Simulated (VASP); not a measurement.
# Band edges against the vacuum: H-terminated Si(111), part 3 of 3

Where do the bulk band edges lie against the vacuum outside H-terminated Si(111)?

VASP 6.6.1, plane waves and PAW; the level of theory is named at each step.

So far, gap on the k-mesh (eV): step 3 (band edges of the bulk) 0.614.

## 5. Vacuum level and density of states

Level of this step: PBE; plane waves and PAW (Si, H) (VASP).

A static run writes the electrostatic potential without exchange and correlation (LVHAR), which is flat in the vacuum and gives the level to count from. The dipole correction cancels the field that unlike faces would set up across the vacuum.

Contents of INCAR:

```
SYSTEM = Si5H
PREC = Normal
ENCUT = 320
EDIFF = 1E-06
NELM = 120
ISMEAR = 0
SIGMA = 0.03
LREAL = .FALSE.
ALGO = Fast
GGA = PE
NBANDS = 33
LORBIT = 11
LWAVE = .FALSE.
LCHARG = .TRUE.
KPAR = 4
IDIPOL = 3
LDIPOL = .TRUE.
DIPOL = 0.5 0.5 0.5
LVHAR = .TRUE.
LVACPOTAV = .TRUE.
NEDOS = 1500
```

Contents of POSCAR:

```
Si5H
1.0
    3.8669468306      0.0000000000      0.0000000000
    1.9334734153      3.3488741904      0.0000000000
    0.0000000000      0.0000000000     32.3587326797
Si H
10 2
Direct
    0.3333333300      0.3333333300      0.2933312560
    0.6666666700      0.6666666700      0.3169535027
    0.6666666700      0.6666666700      0.3901443248
    0.0000000000      0.0000000000      0.4146191463
    0.0000000000      0.0000000000      0.4877967762
    0.3333333300      0.3333333300      0.5122032238
    0.3333333300      0.3333333300      0.5853808537
    0.6666666700      0.6666666700      0.6098556752
    0.6666666700      0.6666666700      0.6830464973
    0.0000000000      0.0000000000      0.7066687440
    0.3333333300      0.3333333300      0.2467517525
    0.0000000000      0.0000000000      0.7532482475
```

Contents of KPOINTS:

```
Automatic mesh
0
Gamma
9 9 1
0 0 0
```

Contents of KPOINTS_OPT:

```
Line mode
14
Line-mode
Reciprocal
  0.00000000   0.00000000   0.00000000 GAMMA
  0.00000000  -0.50000000   0.00000000 M

  0.00000000  -0.50000000   0.00000000 M
  0.33333333  -0.33333333   0.00000000 K

  0.33333333  -0.33333333   0.00000000 K
  0.00000000   0.00000000   0.00000000 GAMMA
```

PAW data sets: Si and H (PBE family, release 64).

Command:

```console
$ mpirun -np 4 vasp_std
```

What it wrote:

```text
[... set-up lines as in an earlier step ...]
 entering main loop
       N       E                     dE             d eps       ncg     rms          rms(c)
DAV:   1     0.124245221737E+03    0.12425E+03   -0.11121E+04   792   0.656E+02
DAV:   2    -0.498969701061E+02   -0.17414E+03   -0.16708E+03  1067   0.146E+02
DAV:   3    -0.618184798037E+02   -0.11922E+02   -0.11740E+02   957   0.385E+01
DAV:   4    -0.622328618976E+02   -0.41438E+00   -0.41335E+00  1231   0.855E+00
DAV:   5    -0.622425079387E+02   -0.96460E-02   -0.96423E-02  1136   0.124E+00    0.119E+01
RMM:   6    -0.612704483359E+02    0.97206E+00   -0.46162E-01   819   0.224E+00    0.710E+00
RMM:   7    -0.608059468896E+02    0.46450E+00   -0.12643E+00   916   0.385E+00    0.634E-01
RMM:   8    -0.608011558797E+02    0.47910E-02   -0.10544E-01   956   0.128E+00    0.244E-01
RMM:   9    -0.608013359181E+02   -0.18004E-03   -0.24806E-02  1054   0.608E-01    0.225E-01
RMM:  10    -0.608011994228E+02    0.13650E-03   -0.53175E-03  1072   0.297E-01    0.183E-01
RMM:  11    -0.608009113869E+02    0.28804E-03   -0.24503E-03  1004   0.180E-01    0.111E-01
RMM:  12    -0.608006607014E+02    0.25069E-03   -0.12158E-03  1028   0.119E-01    0.423E-02
RMM:  13    -0.608008154479E+02   -0.15475E-03   -0.29242E-04  1196   0.625E-02    0.331E-02
RMM:  14    -0.608014170511E+02   -0.60160E-03   -0.14926E-04   965   0.425E-02    0.319E-02
RMM:  15    -0.608018815118E+02   -0.46446E-03   -0.12926E-04  1021   0.318E-02    0.185E-02
RMM:  16    -0.608020711509E+02   -0.18964E-03   -0.38284E-05   972   0.178E-02    0.248E-02
RMM:  17    -0.608021606341E+02   -0.89483E-04   -0.16876E-05   920   0.116E-02    0.319E-02
RMM:  18    -0.608021992470E+02   -0.38613E-04   -0.38866E-06   815   0.753E-03    0.148E-02
RMM:  19    -0.608022135582E+02   -0.14311E-04   -0.33119E-06   842   0.575E-03    0.391E-03
RMM:  20    -0.608022203390E+02   -0.67808E-05   -0.16577E-06   719   0.373E-03    0.632E-03
RMM:  21    -0.608022239790E+02   -0.36401E-05   -0.43350E-07   692   0.229E-03    0.338E-03
RMM:  22    -0.608022269627E+02   -0.29837E-05   -0.16153E-07   540   0.154E-03    0.615E-04
RMM:  23    -0.608022310828E+02   -0.41201E-05   -0.11791E-07   474   0.114E-03    0.342E-04
RMM:  24    -0.608022326786E+02   -0.15958E-05   -0.54070E-08   394   0.957E-04    0.490E-04
RMM:  25    -0.608022336082E+02   -0.92968E-06   -0.42741E-08   382   0.922E-04
 -----------------------------------------------------------------------------
|                                                                             |
|           W    W    AA    RRRRR   N    N  II  N    N   GGGG   !!!           |
|           W    W   A  A   R    R  NN   N  II  NN   N  G    G  !!!           |
|           W    W  A    A  R    R  N N  N  II  N N  N  G       !!!           |
|           W WW W  AAAAAA  RRRRR   N  N N  II  N  N N  G  GGG   !            |
|           WW  WW  A    A  R   R   N   NN  II  N   NN  G    G                |
|           W    W  A    A  R    R  N    N  II  N    N   GGGG   !!!           |
|                                                                             |
|     Did not find any points to average over, which means that no vacuum     |
|     field-free region was found. Please increase the size of  your cell     |
|     in the dimension of the dipole correction to obtain accurate            |
|     workfunction values.                                                    |
|                                                                             |
 -----------------------------------------------------------------------------

   1 F= -.60802234E+02 E0= -.60802234E+02  d E =-.155363E-11
 Start KPOINTS_OPT (optional k-point list driver)
k-point batch [1-12\42]
       N       E                     dE             ncg
DAV:   1     0.666520056802E+02   -0.40949E+04      800
DAV:   2    -0.193729852212E+04   -0.20040E+04     1107
DAV:   3    -0.209478178611E+04   -0.15748E+03      983
DAV:   4    -0.210012102829E+04   -0.53392E+01     1247
DAV:   5    -0.210020962206E+04   -0.88594E-01     1144
DAV:   6    -0.210021355992E+04   -0.39379E-02     1264
DAV:   7    -0.210021374697E+04   -0.18705E-03     1144
DAV:   8    -0.210021376127E+04   -0.14303E-04     1143
DAV:   9    -0.210021376242E+04   -0.11453E-05      816
DAV:  10    -0.210021376256E+04   -0.14556E-06      679
[...]
k-point batch [37-42\42]
       N       E                     dE             ncg
DAV:   1     0.488452353632E+04   -0.47754E+03      396
DAV:   2     0.383958315671E+04   -0.10449E+04      563
DAV:   3     0.374985106296E+04   -0.89732E+02      503
DAV:   4     0.374634876009E+04   -0.35023E+01      664
DAV:   5     0.374628702596E+04   -0.61734E-01      608
DAV:   6     0.374628377705E+04   -0.32489E-02      688
DAV:   7     0.374628369550E+04   -0.81553E-04      591
DAV:   8     0.374628368897E+04   -0.65292E-05      608
DAV:   9     0.374628368839E+04   -0.58265E-06      512
```

Elapsed: 27 s, on 4 MPI ranks of Intel Xeon 6975P-C (Granite Rapids), shared host; peak memory 1.1 GiB.

OUTCAR, selected parts (step 5):

```text
   NELECT =      42.0000    total number of electrons

 E-fermi :   0.4757

 k-point     1 :       0.0000    0.0000    0.0000
  band No.  band energies     occupation
    ...
     17      -0.2367      2.00000
     18       0.0834      2.00000
     19       0.0834      2.00000
     20       0.3436      2.00000
     21       0.3436      2.00000
     22       1.9629      0.00000
     23       2.1268      0.00000
     24       2.3835      0.00000
     25       2.7141      0.00000
     26       2.9599      0.00000
    ...

  Total       -0.2304673     -0.2304673     -0.7196703      0.0000000      0.0000000      0.0000000
  in kB       -0.8811733     -0.8811733     -2.7516019      0.0000000      0.0000000      0.0000000
  external PRESSURE =      -1.5046495 kB  Pullay stress =       0.0000000 kB

 POSITION                                       TOTAL-FORCE (eV/Angst)
 -----------------------------------------------------------------------------------
      1.93347      1.11629      9.49183        -0.000000      0.000000     -0.001666
      3.86695      2.23258     10.25621         0.000000      0.000000      0.008151
      3.86695      2.23258     12.62458         0.000000     -0.000000     -0.014021
      0.00000      0.00000     13.41655         0.000000      0.000000     -0.011431
      0.00000      0.00000     15.78449         0.000000      0.000000     -0.002082
      1.93347      1.11629     16.57425        -0.000000     -0.000000      0.002082
      1.93347      1.11629     18.94218        -0.000000     -0.000000      0.011431
      3.86695      2.23258     19.73416        -0.000000      0.000000      0.014021
      3.86695      2.23258     22.10252        -0.000000     -0.000000     -0.008151
      0.00000      0.00000     22.86690         0.000000     -0.000000      0.001666
      1.93347      1.11629      7.98457         0.000000     -0.000000      0.027229
      0.00000      0.00000     24.37416        -0.000000     -0.000000     -0.027229
 -----------------------------------------------------------------------------------
    total drift:                                0.000000      0.000000      0.000005

  FREE ENERGIE OF THE ION-ELECTRON SYSTEM (eV)
  ---------------------------------------------------
  free  energy   TOTEN  =       -60.8022336082 eV

  energy  without entropy=      -60.8022336082  energy(sigma->0) =      -60.80223361

 vacuum level on the upper side and lower side of the slab         5.088         5.088

[... 9 parts as in an earlier step ...]

[... 9 further parts left out ...]
```

Numbers from this step:

| Item | Value |
| --- | --- |
| electronic cycles | 25 |
| Fermi energy | 0.4757 eV |
| least gap on mesh and path | 0.9208 eV |
| least direct gap on mesh and path | 1.619 eV |
| vacuum levels | 5.088, 5.088 eV |
| ionisation potentials of the upper and lower face | 4.744, 4.744 eV |
| electron affinities of the upper and lower face | 3.824, 3.824 eV |

The electronic bands at the labelled points (eV, zero at the valence-band top; v1 is the highest filled band, c1 the lowest empty one):

```
          point     v4     v3     v2     v1    c1    c2    c3    c4
              Γ  -0.26  -0.26   0.00   0.00  1.62  1.78  2.04  2.37
0.46 of the way  -1.35  -0.94  -0.93  -0.61  1.52  1.79  2.12  2.39
              M  -2.00  -1.57  -1.51  -1.22  0.94  1.20  1.32  1.68
0.54 of the way  -2.68  -2.50  -1.95  -1.63  1.54  2.57  2.66  2.67
              K  -2.45  -2.24  -2.24  -2.12  2.08  2.08  2.18  3.13
0.46 of the way  -2.03  -2.00  -1.72  -0.90  2.29  2.31  3.10  3.11
              Γ  -0.26  -0.26   0.00   0.00  1.62  1.78  2.04  2.37
```

Of the projections kept (Si, H), the largest for each band there; the rest of the weight can lie on other orbitals:

```
point       v4       v3       v2       v1       c1       c2       c3       c4
    Γ  Si 1.00  Si 1.00  Si 1.00  Si 1.00  Si 1.00  Si 0.99  Si 0.97  Si 0.97
    M  Si 1.00  Si 1.00  Si 0.94  Si 1.00  Si 1.00  Si 1.00  Si 0.94  Si 1.00
    K  Si 1.00  Si 0.99  Si 0.99  Si 1.00  Si 0.93  Si 0.93  Si 1.00  Si 0.86
    Γ  Si 1.00  Si 1.00  Si 1.00  Si 1.00  Si 1.00  Si 0.99  Si 0.97  Si 0.97
```

The planar average of the electrostatic potential oscillates, so the rows of the table below give means over windows of 3.15 Å about each position, cut where the curve ends. Its maxima inside the range that stand out by 2 % of the span (Å: eV): 11.5: 2.03, 14.6: 2.05, 17.8: 2.05, 20.9: 2.03. Its minima: 9.9: -13.5, 13.0: -13.1, 16.2: -13.2, 19.3: -13.1, 22.5: -13.5.

Zero at the Fermi level. Table of planar average of the electrostatic potential by height; means over each step:

height (Å), planar average of the electrostatic potential (eV) and a bar from the least value:
```
     1.57        4.6 ##############################
     4.72        4.6 ##############################
     7.87        1.4 #####################
    11.02       -5.7 
    14.17       -5.6 
    17.32       -5.6 
    20.47       -5.7 
    23.62       -3.3 #######
    26.77        4.6 ##############################
    29.92        4.6 ##############################
```

Density of states in the PAW spheres, an atom over height of the layer and energy from the Fermi level.

Ten even steps from '_' (0.000 states/eV) to '@' (0.350 states/eV), each cell a mean:
```
________________________
________________________
__..____..____..____..__
__::::::--------::::::__
__====++********++====__
__++**++********++**++__
..**@@@@##@@@@##@@@@**..
..##@@@@%%****%%@@@@##..
::**##%%%%####%%%%##**::
::##******####******##::
--**======++++======**--
##@@##====++++====##@@##
==++----------------++==
______::::....::::______
..........::::..........
......::::----::::......
..::::::::::::::::::::..
::==++----====----++==::
::**@@%%%%%%%%%%%%@@**::
__--==::==----==::==--__
__....................__
__==..::........::..==__
```
Columns: height of the layer (Å) from 8 to 24.4 (not evenly spaced); rows upwards: energy from the Fermi level (eV) from -7.9 to 0.5.

Electrostatic potential energy in the ca plane at fractional y = 0.000, with atoms of Si and H within 0.2 Å of it. With pseudopotentials it is smooth inside the atoms' cores, unlike the true potential.

Values in eV, 6 rows by 16 columns, each cell a mean:
```
  5   5   5   5   5   5   5   5   4   4   4   1 -34 -28 -17 -44
  5   5   5   5   5   5   5   4   2   1   3   2  -4  -2   0  -5
  5   5   5   5   5   5   5   4   0  -3   1   0  -1   3   3   0
  5   5   5   5   5   5   5   4   0  -2   1   1  -1   2   3   0
  5   5   5   5   5   5   5   5   3   2   3   2 -11  -8  -3 -14
  5   5   5   5   5   5   5   5   4   4   4   1 -41 -34 -22 -51
```
Columns run along c (16.0 Å, from fractional 0.02 to 0.52 of the cell; values clipped at the 3rd and 97th percentile), rows up along a (3.9 Å). Atoms in or near the plane, at fractional coordinates: Si at (0.41, 0.00), Si at (0.49, 0.00).

Valence density in the ca plane at fractional y = 0.000, with atoms of Si and H within 0.2 Å of it. It is the smooth field of the valence electrons, not physical close to the nuclei.

Ten even steps from '0' (-0.08 e/Å³) to '9' (0.55 e/Å³), each cell a mean:
```
11111111111111111111111112211112465248997336
11111111111111111111111222222122468766666678
11111111111111111111112234432223467654334576
11111111111111111111122467753323455432222455
11111111111111111111223579964333444422122344
11111111111111111111223478864333445432222345
11111111111111111111122345543223456543223466
11111111111111111111111233322222467765445677
11111111111111111111111122221122467567777567
11111111111111111111111111111112463039997105
```
Columns run along c (16.0 Å, from fractional 0.02 to 0.52 of the cell), rows up along a (3.9 Å). Atoms in or near the plane, at fractional coordinates: Si at (0.41, 0.00), Si at (0.49, 0.00).

The map of layer states is cut here 0.5 eV above the Fermi level, so it leaves out the states above that.

The vacuum level lies 4.74 eV above the highest filled level at the upper face; both faces agree, as the slab has next to no dipole.

The program found no field-free point at its default tolerance, but its printed level agrees with the flat part of the planar average.

## 6. Lining up bulk and slab

This step: band edges against the vacuum, PBE; plane waves and PAW (VASP 6.6.1).

Derived from the runs above.

Numbers from this step:

```
ionisation energy : 4.650 eV
offset spread     : 0.003200 eV
bulk gap          : 0.6138 eV
slab gap          : 0.9208 eV
electron affinity : 4.036 eV
```

The averaged core potentials of the four middle atoms lie -5.179 eV from those of the bulk run. The bulk valence top (5.617 eV), moved by that offset, is taken from the upper vacuum level (5.088 eV).

## 7. Summary of results

| Property | Result |
| --- | --- |
| ionisation energy | 4.65 eV |
| electron affinity | 4.04 eV |

**Reading.** The bulk valence-band top lies 4.65 eV below the vacuum of H-terminated Si(111), and the conduction-band bottom 4.04 eV. The slab's least gap is 0.92 eV, against 0.61 eV in the bulk. Confinement widens it, surface states can narrow it, and the two gaps need not lie at the same wave vector; the faces' own affinities count to the slab's lowest empty state. The offsets of the four middle atoms spread by 0.00 eV; a shift common to all four would not show in it. The bulk edges are read on a mesh, so a band minimum between its points makes the gap too large and the affinity too small. One thickness was run. Semilocal band edges put the valence top too high and the gap too small.

Computed beside measured:

| quantity | measured | PBE |
| --- | --- | --- |
| band gap (gap on the k-mesh) (eV) | 1.12 | 0.61 (-0.51 eV) |

Measured values from pmc:6179974 (2018).

**Verdict.** The band gap is off by -0.51 eV. Local and semilocal functionals usually give gaps below the measured ones. The computed gap is read on a k-mesh, which can miss the band edges. An optical gap can lie under the band gap by the exciton's binding. Zero-point and thermal motion shift the measured gap.

[Lines on the potential files, build, host, timing and source positions are cut from VASP's logs without a mark.]

[Logs are printed without paths, hosts, clocks, repeated set-up lines and the standing remarks that a program may print on its own settings, such as how far it seeks lower states.]

[Hosts, paths, dates, database ids (printed as entryN), source tags and the programs' standing remarks are cut or masked in the printed files.]

[Runs that stopped without an error message from VASP are left out.]

[In band tables of VASP the shares of atoms and orbitals are scaled to a sum of 1 inside the atoms' spheres.]
